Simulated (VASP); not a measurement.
# LiAg3 (Cm) in VASP: single point with PBEsol

Aim: the single point of LiAg3 with PBEsol.

All numbers are computed with VASP 6.6.1; they aren't measurements. Logs are shortened: lines on timing, memory, paths and dates and some standing lists are left out, and cuts for length are marked.

**1. The cell of the first run**

It takes space group Cm (No. 8, monoclinic). Conventional cell: a = 5.946 Å, b = 5.634 Å, c = 3.738 Å, α = 90.00°, β = 99.24°, γ = 90.00°. Li (site symmetry m) has 12 Ag at 2.53 to 3.22 Å within 3.3 Å. Within 3.3 Å of Ag (site symmetry m) lie 8 Ag at 2.32 to 3.04 Å and 4 Li at 2.72 to 3.22 Å. Ag (site symmetry 1) has 7 Ag at 2.30 to 3.04 Å and 4 Li at 2.53 to 2.97 Å within 3.1 Å.

**2. Single point, PBEsol (strained and its atoms moved)**

Contents of INCAR:

```
SYSTEM = LiAg3
PREC = Accurate ; ENCUT = 520
EDIFF = 1E-6 ; ISMEAR = 0
SIGMA = 0.1 ; LREAL = .False.
LASPH = .True. ; NELM = 100
ALGO = Normal ; ISIF = 2
LWAVE = .False. ; LCHARG = .False.
GGA = PS ; NBANDS = 26
```

Contents of KPOINTS:

```
regular mesh
0
Gamma
  10 10 10
  0 0 0
```

Contents of POSCAR:

```
LiAg3
1.0
    3.7240657672     -0.2254754091      0.2254754091
   -0.2254754091      4.0881272458     -0.1044451931
    0.2254754091     -0.1044451931      4.0881272458
Li Ag
1 3
Direct
    0.0168911653      0.0418438657     -0.0418438657
    0.0217310805      0.5002703440      0.4997296560
    0.4806888771     -0.0671530852      0.4749611245
    0.4806888771      0.5250388755      0.0671530852
```

Potentials or basis: VASP PAW PBE potentials, release 64 (Li_sv, Ag).

On the command line:

```bash
$ cat potpaw_PBE.64/Li_sv/POTCAR potpaw_PBE.64/Ag/POTCAR > POTCAR
$ mpirun -np 1 vasp_std > vasp.out
```

OUTCAR:

```text
SYSTEM = LiAg3
   PREC = Accurate
   ENCUT = 520
   EDIFF = 1E-6
   ISMEAR = 0
   LREAL = .False.
   LASPH = .True.
   NELM = 100
   ISIF = 2
   GGA = PS

 ion  position               nearest neighbor table
   1  0.017  0.042  0.958-   3 2.53   4 2.53   2 2.72   3 2.76   4 2.76   2 2.83   2 2.83   3 2.96
                             4 2.96   4 2.97   3 2.97
   2  0.022  0.500  0.500-   3 2.32   4 2.32   1 2.72   1 2.83   1 2.83   3 2.85   4 2.85   4 2.90
                             3 2.90   4 3.04   3 3.04
   3  0.481  0.933  0.475-   4 2.30   2 2.32   1 2.53   1 2.76   2 2.85   2 2.90   1 2.96   1 2.97
                             4 3.02   4 3.02   2 3.04   4 3.34
   4  0.481  0.525  0.067-   3 2.30   2 2.32   1 2.53   1 2.76   2 2.85   2 2.90   1 2.96   1 2.97
                             3 3.02   3 3.02   2 3.04   3 3.34

  LATTYP: Found a base centered monoclinic cell.
 ALAT       =     5.9463168391
 B/A-ratio  =     0.9474397916
 C/A-ratio  =     0.6285726877
 COS(beta)  =    -0.1606269373

  Lattice vectors:

 A1 = (  -0.2254754091,   0.1044451931,  -4.0881272458)
 A2 = (  -0.2254754091,   4.0881272458,  -0.1044451931)
 A3 = (   3.7240657672,  -0.2254754091,   0.2254754091)

Analysis of symmetry for initial positions (statically):
=====================================================================
 Subroutine PRICEL returns:
 Original cell was already a primitive cell.

 Routine SETGRP: Setting up the symmetry group for a
 base centered monoclinic supercell.

 Subroutine GETGRP returns: Found  2 space group operations
 (whereof  2 operations were pure point group operations)
 out of a pool of  4 trial point group operations.

The static configuration has the point symmetry C_1h.

Analysis of symmetry for dynamics (positions and initial velocities):
=====================================================================
 Subroutine PRICEL returns:
 Original cell was already a primitive cell.

 Routine SETGRP: Setting up the symmetry group for a
 base centered monoclinic supercell.

 Subroutine GETGRP returns: Found  2 space group operations
 (whereof  2 operations were pure point group operations)
 out of a pool of  4 trial point group operations.

The dynamic configuration has the point symmetry C_1h.

 Subroutine INISYM returns: Found  2 space group operations
 (whereof  2 operations are pure point group operations),
 and found     1 'primitive' translations

----------------------------------------------------------------------------------------

                                     Primitive cell

  volume of cell :      61.7938

  direct lattice vectors                    reciprocal lattice vectors
     3.724065767 -0.225475409  0.225475409     0.270283875  0.014535794 -0.014535794
    -0.225475409  4.088127246 -0.104445193     0.014535794  0.245552279  0.005471770
     0.225475409 -0.104445193  4.088127246    -0.014535794  0.005471770  0.245552279

  length of vectors
     3.737692357  4.095672391  4.095672391     0.271064479  0.246042987  0.246042987

  position of ions in fractional coordinates (direct lattice)
     0.016891165  0.041843866  0.958156134
     0.021731080  0.500270344  0.499729656
     0.480688877  0.932846915  0.474961124
     0.480688877  0.525038876  0.067153085

  ion indices of the primitive-cell ions
   primitive index   ion index
                 1           1
                 2           2
                 3           3
                 4           4

----------------------------------------------------------------------------------------

 KPOINTS: regular mesh

Automatic generation of k-mesh.
 Grid dimensions read from file:
 generate k-points for:   10   10   10

 Generating k-lattice:

  Cartesian coordinates                     Fractional coordinates (reciprocal lattice)
     0.027028388  0.001453579 -0.001453579     0.100000000 -0.000000000  0.000000000
     0.001453579  0.024555228  0.000547177     0.000000000  0.100000000  0.000000000
    -0.001453579  0.000547177  0.024555228    -0.000000000  0.000000000  0.100000000

  Length of vectors
     0.027106448  0.024604299  0.024604299

  Shift w.r.t. Gamma in fractional coordinates (k-lattice)
     0.000000000  0.000000000  0.000000000

 Subroutine IBZKPT returns following result:
 ===========================================

 Found    282 irreducible k-points:

 Following reciprocal coordinates:
            Coordinates               Weight
  0.000000  0.000000  0.000000      1.000000
  0.100000 -0.000000  0.000000      2.000000
  0.200000 -0.000000  0.000000      2.000000
  0.300000  0.000000 -0.000000      2.000000
  0.400000 -0.000000  0.000000      2.000000
  0.500000 -0.000000  0.000000      1.000000
[... 16 lines left out ...]
 -0.400000  0.200000 -0.000000      4.000000
 -0.300000  0.200000  0.000000      4.000000
 [... further k-points ...]
   k-points           NKPTS =    282   k-points in BZ     NKDIM =    282   number of bands    NBANDS=     26
   number of dos      NEDOS =    301   number of ions     NIONS =      4
   total plane-waves  NPLWV =  25200
   dimension x,y,z NGX =    28 NGY =   30 NGZ =   30
   dimension x,y,z NGXF=    56 NGYF=   60 NGZF=   60
   ions per type =               1   3
   NGX,Y,Z   is equivalent  to a cutoff of  12.45, 12.18, 12.18 a.u.
   NGXF,Y,Z  is equivalent  to a cutoff of  24.91, 24.35, 24.35 a.u.
 SYSTEM =  LiAg3
   PREC   = accura    normal or accurate (medium, high low for compatibility)
   ISTART =      0    job   : 0-new  1-cont  2-samecut
   ICHARG =      2    charge: 1-file 2-atom 10-const
   ISPIN  =      1    spin polarized calculation?
   LNONCOLLINEAR =      F non collinear calculations
   LSORBIT =      F    spin-orbit coupling
   LASPH  =      T    aspherical Exc in radial PAW
   ENCUT  =  520.0 eV  38.22 Ry    6.18 a.u.   6.95  7.62  7.62*2*pi/ulx,y,z
   NELM   =    100;   NELMIN=  2; NELMDL= -5     # of ELM steps
   EDIFF  = 0.1E-05   stopping-criterion for ELM
   LREAL  =      F    real-space projection
   EDIFFG = 0.1E-04   stopping-criterion for IOM
   NSW    =      0    number of steps for IOM
   IBRION =     -1    ionic relax: 0-MD 1-quasi-New 2-CG
   NFREE  =      0    steps in history (QN), initial steepest desc. (CG)
   ISIF   =      2    stress and relaxation
   ISYM   =      2    0-nonsym 1-usesym 2-fastsym
   POTIM  = 0.5000    time-step for ionic-motion
   TEBEG  =    0.0;   TEEND  =   0.0 temperature during run
   PSTRESS=    0.0 pullay stress
   NELECT =      36.0000    total number of electrons
   NUPDOWN=      -1.0000    fix difference up-down
   EMIN   =  10.00;   EMAX   =-10.00  energy-range for DOS
   EFERMI =   0.00;   METHOD = LEGACY
   ISMEAR =     0;   SIGMA  =   0.10  broadening in eV -4-tet -1-fermi 0-gaus
   EFERMI_NEDOS =   21; number of points for ismear=-14 and -15
   IALGO  =     38    algorithm
   IMIX   =      4    mixing-type and parameters
     AMIX     =   0.40;   BMIX     =  1.00
     AMIX_MAG =   1.60;   BMIX_MAG =  1.00
  volume/ion in A,a.u.               =      15.45       104.25
  Fermi-wavevector in a.u.,A,eV,Ry     =   1.367290  2.583803 25.435845  1.869482
  Thomas-Fermi vector in A             =   2.493356
   LORBIT       =      0    0 simple, 1 ext, 2 COOP (PROOUT), +10 PAW based schemes
   GGA     = PS    functional components
   LHFCALC =     F    Hartree Fock is set to
   AEXX    =    0.0000 exact exchange contribution
   IVDW    =     0    specifies the selected vdW correction
   LEPSILON=     F    determine dielectric tensor
   LRPA    =     F    only Hartree local field effects (RPA)
 non-spin polarized calculation
 Gauss-broadening in eV      SIGMA  =   0.10
  energy-cutoff  :      520.00
  volume of cell :       61.79
 maximum number of plane-waves:      1686
   NGX = 13   NGY = 15   NGZ = 15

 number of electron      35.9999991 magnetization

 Free energy of the ion-electron system (eV)
  ---------------------------------------------------
  ext. energy  EPLUGINS =         0.00000000
  ---------------------------------------------------
  free energy    TOTEN  =       -10.15705478 eV

  energy without entropy =      -10.15122249  energy(sigma->0) =      -10.15413863

 E-fermi :   7.6643     XC(G=0): -11.6841

 val. band max:        7.6540319490   @ k =   0.0000   0.4000   0.3000
 cond. band min:       7.6663768097   @ k =   0.2000   0.2000   0.1000
 fundamental gap:      0.0123448608
 Fermi energy:         7.6643217622

 k-point     1 :       0.0000    0.0000    0.0000
  band No.  band energies     occupation
      1     -37.6973      2.00000
      2      -0.5425      2.00000
      3       0.4061      2.00000
      4       0.4898      2.00000
      5       0.7099      2.00000
      6       0.7975      2.00000
[... 18 lines left out ...]
     25      17.6085      0.00000
     26      17.8124      0.00000

 k-point     2 :       0.1000   -0.0000    0.0000
  band No.  band energies     occupation
      1     -37.6972      2.00000
      2      -0.4549      2.00000
      3       0.4528      2.00000
      4       0.5807      2.00000
      5       0.7665      2.00000
      6       0.8142      2.00000
[... 18 lines left out ...]
     25      17.1848      0.00000
     26      18.2211      0.00000

 k-point     3 :       0.2000   -0.0000    0.0000
  band No.  band energies     occupation
      1     -37.6969      2.00000
      2      -0.2206      2.00000
      3       0.5881      2.00000
      4       0.8035      2.00000
      5       0.9089      2.00000
      6       0.9266      2.00000
[... 18 lines left out ...]
     25      17.8270      0.00000
     26      19.1883      0.00000

 k-point     4 :       0.3000    0.0000   -0.0000
  band No.  band energies     occupation
      1     -37.6966      2.00000
      2       0.0779      2.00000
      3       0.7882      2.00000
      4       0.8803      2.00000
      5       1.1599      2.00000
      6       1.2977      2.00000
[... 18 lines left out ...]
     25      18.4231      0.00000
     26      18.4283      0.00000

 k-point     5 :       0.4000   -0.0000    0.0000
  band No.  band energies     occupation
      1     -37.6964      2.00000
      2       0.3281      2.00000
      3       0.9088      2.00000
      4       1.0064      2.00000
      5       1.4022      2.00000
      6       1.4961      2.00000
[... 18 lines left out ...]
     25      16.9955      0.00000
     26      17.9047      0.00000

 k-point     6 :       0.5000   -0.0000    0.0000
  band No.  band energies     occupation
      1     -37.6963      2.00000
      2       0.4274      2.00000
      3       0.9243      2.00000
      4       1.0989      2.00000
      5       1.5199      2.00000
      6       1.5300      2.00000
[... 427 lines left out ...]
 k-point    21 :       0.4000    0.2000    0.0000
  band No.  band energies     occupation
      1     -37.6963      2.00000
      2       0.4706      2.00000
      3       1.0030      2.00000
      4       1.1115      2.00000
      5       1.4118      2.00000
      6       1.6292      2.00000
[... 18 lines left out ...]
     25      17.1948      0.00000
     26      17.8282      0.00000

 k-point    22 :       0.5000    0.2000    0.0000
  band No.  band energies     occupation
      1     -37.6963      2.00000
      2       0.4082      2.00000
      3       1.0439      2.00000
      4       1.1727      2.00000
      5       1.4041      2.00000
      6       1.6843      2.00000
[... 18 lines left out ...]
     25      17.0094      0.00000
     26      17.7810      0.00000

 k-point    23 :      -0.4000    0.2000   -0.0000
  band No.  band energies     occupation
      1     -37.6964      2.00000
      2       0.2223      2.00000
      3       0.9945      2.00000
      4       1.0959      2.00000
      5       1.2638      2.00000
      6       1.6848      2.00000
[... 18 lines left out ...]
     25      17.5987      0.00000
     26      18.2437      0.00000

 k-point    24 :      -0.3000    0.2000    0.0000
  band No.  band energies     occupation
      1     -37.6966      2.00000
      2       0.0003      2.00000
      3       0.8756      2.00000
      4       0.9290      2.00000
      5       1.1189      2.00000
      6       1.4211      2.00000
[... 18 lines left out ...]
     25      18.1414      0.00000
     26      18.6482      0.00000

 [... further k-points ...]
[... 5 lines left out ...]
  --------------------------------------------------------------------------------------
  -------------------------------------------------------------------------------------
  Total        8.2261068      8.7749200      8.7749200      5.4197489      5.0584320     -5.4197486
  in kB      213.2847569    227.5142697    227.5142697    140.5221046    131.1539553   -140.5220968
  external PRESSURE =     222.7710988 kB  Pullay stress =       0.0000000 kB

 VOLUME and BASIS-vectors are now :
 -----------------------------------------------------------------------------
  energy-cutoff  :      520.00
  volume of cell :       61.79
      direct lattice vectors                 reciprocal lattice vectors
     3.724065767 -0.225475409  0.225475409     0.270283875  0.014535794 -0.014535794
    -0.225475409  4.088127246 -0.104445193     0.014535794  0.245552279  0.005471770
     0.225475409 -0.104445193  4.088127246    -0.014535794  0.005471770  0.245552279

 POSITION                                       TOTAL-FORCE (eV/Angst)
 -----------------------------------------------------------------------------------
      0.26951      0.06718      3.91650        -0.349152     -0.236383      0.236383
      0.08081      1.98807      1.99561        -5.216265     -2.904907      2.904907
      1.68688      3.65561      1.95265         2.782709      6.013434      2.872145
      1.68688      2.03103      0.32808         2.782709     -2.872145     -6.013434
 -----------------------------------------------------------------------------------
    total drift:                               -0.000210      0.000091     -0.000092

  FREE ENERGIE OF THE ION-ELECTRON SYSTEM (eV)
  ---------------------------------------------------
  free  energy   TOTEN  =       -10.1570547758 eV

  energy  without entropy=      -10.1512224859  energy(sigma->0) =      -10.15413863
```

Run time: 3.7 min. Hardware: 1 thread of Intel Xeon Platinum 8488C (Sapphire Rapids), shared host; peak memory 0.44 GiB.

What came out:

| Quantity | Value |
| --- | --- |
| Free energy | -10.1571 eV |
| Largest force | 7.222 eV/Å |
| Band gap on the k mesh | zero (bands 18 and 19 overlap by 2.38 eV) |

Forces in eV/Å, atoms in the order of the input:
```
Li  -0.349 -0.236  0.236
Ag  -5.216 -2.905  2.905
Ag   2.783  6.013  2.872
Ag   2.783 -2.872 -6.013
```

Caveat: the cell differs from its parent crystal (strained and its atoms moved); the cutoff is under 1.25 times the usual one of these potentials, so pressure, stress and relaxed cells hold a basis-set (Pulay) error; the PAW data sets were made with another functional, which shifts forces and pressure a little.
